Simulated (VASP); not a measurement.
# KF: band edges, masses and strain, part 3 of 3

Aim: the gap of KF, the masses at its band edges and their response to strain. The start is a cell from a database of measured crystal structures.

VASP 6.6.1, plane waves and PAW; the level of theory is named at each step.

So far, least gap on mesh and path (eV): step 3 (bands on a dense mesh, PBE) 6.17; step 5 (bands with spin-orbit coupling, PBE, spin-orbit coupling) 6.14; step 8 (bands on the mesh of the strain series, PBE) 6.17; step 10 (bands of the strained cell, strain hydrostatic -0.5 %, PBE) 6.24; step 16 (bands of the strained cell, strain along x 0.5 %, PBE) 6.14.

### Step 18. Orbitals for bands with HSE06 (continued)

This step gave:

```
SCF cycles                     : 12
bands                          : 14
irreducible k-points           : 16
symmetry operations            : 48
free energy (TOTEN)            : -8.290 eV
Fermi energy                   : -2.716 eV
pressure                       : 1.469 GPa
gap on the k-mesh              : 6.166 eV
least direct gap on the k-mesh : 6.166 eV
```

At this level the gap is 6.17 eV on the k-mesh of the self-consistent run, which can miss the band edges.

### Step 19. Bands with HSE06

This step: HSE06; plane waves and PAW (K_sv, F) (VASP 6.6.1).

A quarter of screened exact exchange corrects much of the semilocal gap error; its cost forces a coarser mesh.

Contents of INCAR:

```
SYSTEM = KF
PREC = Accurate
ENCUT = 520
EDIFF = 1E-06
NELM = 100
ISMEAR = 0
SIGMA = 0.02
LREAL = .FALSE.
ALGO = Normal
LHFCALC = .TRUE.
AEXX = 0.25
GGA = PE
HFSCREEN = 0.2
LASPH = .TRUE.
NBANDS = 14
PRECFOCK = Fast
LORBIT = 11
LWAVE = .FALSE.
LCHARG = .FALSE.
KPAR = 4
ISIF = 2
```

Contents of POSCAR:

```
KF
1.0
    0.0000000000      2.6718500000      2.6718500000
    2.6718500000      0.0000000000      2.6718500000
    2.6718500000      2.6718500000      0.0000000000
K F
1 1
Direct
    0.0000000000      0.0000000000      0.0000000000
    0.5000000000      0.5000000000      0.5000000000
```

Contents of KPOINTS:

```
Automatic mesh
0
Gamma
6 6 6
0 0 0
```

Contents of KPOINTS_OPT:

```
Line mode
8
Line-mode
Reciprocal
  0.00000000   0.00000000   0.00000000 GAMMA
  0.50000000   0.00000000   0.50000000 X

  0.50000000   0.00000000   0.50000000 X
  0.50000000   0.25000000   0.75000000 W

  0.50000000   0.25000000   0.75000000 W
  0.37500000   0.37500000   0.75000000 K

  0.37500000   0.37500000   0.75000000 K
  0.00000000   0.00000000   0.00000000 GAMMA

  0.00000000   0.00000000   0.00000000 GAMMA
  0.50000000   0.50000000   0.50000000 L

  0.50000000   0.50000000   0.50000000 L
  0.62500000   0.25000000   0.62500000 U

  0.62500000   0.25000000   0.62500000 U
  0.50000000   0.25000000   0.75000000 W

  0.50000000   0.25000000   0.75000000 W
  0.50000000   0.50000000   0.50000000 L

  0.50000000   0.50000000   0.50000000 L
  0.37500000   0.37500000   0.75000000 K

  0.62500000   0.25000000   0.62500000 U
  0.50000000   0.00000000   0.50000000 X
```

Potentials, in the order of the species: K_sv and F (PBE family, release 64).

The WAVECAR or CHGCAR of an earlier step is read.

The run is started by

```console
$ mpirun -np 4 vasp_std
```

It took 17 min on 4 MPI ranks of AMD EPYC 7R43, shared host; peak memory 1.2 GiB; 65 min of CPU time.

The PAW data sets were made with PBE, which is usual practice but a small mismatch for other functionals.

This step gave:

```
SCF cycles                        : 9
free energy (TOTEN)               : -9.981 eV
Fermi energy                      : -4.307 eV
pressure                          : 0.5686 GPa
least gap on mesh and path        : 8.186 eV
least direct gap on mesh and path : 8.187 eV
```

The electronic bands at the labelled points (eV, zero at the valence-band top; v1 is the highest filled band, c1 the lowest empty one):

| point | v3 | v2 | v1 | c1 | c2 | c3 | c4 |
| --- | --- | --- | --- | --- | --- | --- | --- |
| Γ | 0.00 | 0.00 | 0.00 | 8.19 | 13.04 | 13.04 | 13.04 |
| 0.43 of the way | -0.45 | -0.04 | -0.04 | 9.63 | 11.66 | 14.23 | 14.23 |
| X | -0.20 | -0.05 | -0.05 | 10.34 | 12.65 | 13.95 | 16.28 |
| 0.43 of the way | -0.19 | -0.19 | -0.08 | 10.67 | 12.99 | 13.41 | 16.25 |
| W | -0.41 | -0.15 | -0.15 | 11.92 | 11.92 | 13.63 | 15.95 |
| 0.57 of the way | -0.37 | -0.18 | -0.17 | 11.28 | 12.66 | 13.53 | 16.13 |
| K | -0.33 | -0.20 | -0.18 | 11.11 | 12.93 | 13.47 | 16.25 |
| 0.43 of the way | -0.59 | -0.31 | -0.10 | 10.73 | 12.01 | 14.22 | 14.36 |
| Γ | 0.00 | 0.00 | 0.00 | 8.19 | 13.04 | 13.04 | 13.04 |
| 0.57 of the way | -0.51 | -0.22 | -0.22 | 10.09 | 12.27 | 14.00 | 14.00 |
| L | -0.78 | -0.35 | -0.35 | 11.23 | 12.69 | 14.57 | 14.57 |
| 0.43 of the way | -0.64 | -0.31 | -0.29 | 11.42 | 12.42 | 14.33 | 14.93 |
| U | -0.33 | -0.20 | -0.18 | 11.11 | 12.93 | 13.47 | 16.25 |
| 0.57 of the way | -0.39 | -0.17 | -0.16 | 11.40 | 12.49 | 13.56 | 16.07 |
| W | -0.41 | -0.15 | -0.15 | 11.92 | 11.92 | 13.63 | 15.95 |
| 0.43 of the way | -0.52 | -0.26 | -0.23 | 11.65 | 12.17 | 14.02 | 15.48 |
| L | -0.78 | -0.35 | -0.35 | 11.23 | 12.69 | 14.57 | 14.57 |
| 0.57 of the way | -0.56 | -0.29 | -0.25 | 11.49 | 12.36 | 14.15 | 15.20 |
| K | -0.33 | -0.20 | -0.18 | 11.11 | 12.93 | 13.47 | 16.25 |
| jump to U | -0.33 | -0.20 | -0.18 | 11.11 | 12.93 | 13.47 | 16.25 |
| 0.43 of the way | -0.19 | -0.16 | -0.11 | 10.63 | 12.96 | 13.50 | 16.28 |
| X | -0.20 | -0.05 | -0.05 | 10.34 | 12.65 | 13.95 | 16.28 |

Of the projections kept (K, F), the largest for each band there; the rest of the weight can lie on other orbitals:

| point | v3 | v2 | v1 | c1 | c2 | c3 | c4 |
| --- | --- | --- | --- | --- | --- | --- | --- |
| Γ | F 0.99 | F 0.99 | F 0.99 | K 0.69 | K 1.00 | K 1.00 | K 1.00 |
| X | F 0.93 | F 0.96 | F 0.96 | K 1.00 | K 0.87 | K 0.53 | K 1.00 |
| W | F 0.99 | F 0.94 | F 0.94 | K 0.85 | K 0.85 | K 0.90 | K 0.81 |
| K | F 0.97 | F 0.97 | F 0.94 | K 0.89 | K 0.75 | K 0.87 | K 0.93 |
| Γ | F 0.99 | F 0.99 | F 0.99 | K 0.69 | K 1.00 | K 1.00 | K 1.00 |
| L | F 0.98 | F 0.99 | F 0.99 | K 0.62 | K 0.85 | K 0.91 | K 0.91 |

At this level the gap is 8.19 eV.

### Step 20. What came out

```
gap, PBE                                                               : 6.17 eV
gap with spin-orbit coupling                                           : 6.14 eV
gap, HSE06 without spin-orbit coupling                                 : 8.19 eV
electron masses, over edge bands and x, y, z, with spin-orbit coupling : 0.55 to 0.55 electron masses
hole masses, over edge bands and x, y, z, with spin-orbit coupling     : 1.5 to 15 electron masses
mean electronic dielectric constant                                    : 1.98
```

In this Fm-3m structure, which need not be the stable phase, the PBE gap is 6.17 eV and direct. Spin-orbit coupling changes the gap by -0.02 eV. HSE06, on a coarser mesh, gives 8.19 eV, 2.02 eV more. The two step lengths give masses within 3 % of each other, so the edges are near parabolic along x, y and z; other directions were not tested. The strain series leaves spin-orbit coupling out, which changes how the degenerate top splits under uniaxial strain, so those slopes would differ with it. Stretching all axes by 0.5 % moves the gap by -78 meV. Where a small direct gap sets a mass, a semilocal functional that makes the gap too small makes the mass too light; phonons, excitons and temperature are left out.

[Lines on the potential files, build, host, timing and source positions are cut from VASP's logs without a mark.]

[Logs are printed without paths, hosts, clocks, repeated set-up lines and the standing remarks that a program may print on its own settings, such as how far it seeks lower states.]

[Hosts, paths, dates, database ids (printed as entryN), source tags and the programs' standing remarks are cut or masked in the printed files.]

[In band tables of VASP the shares of atoms and orbitals are scaled to a sum of 1 inside the atoms' spheres.]
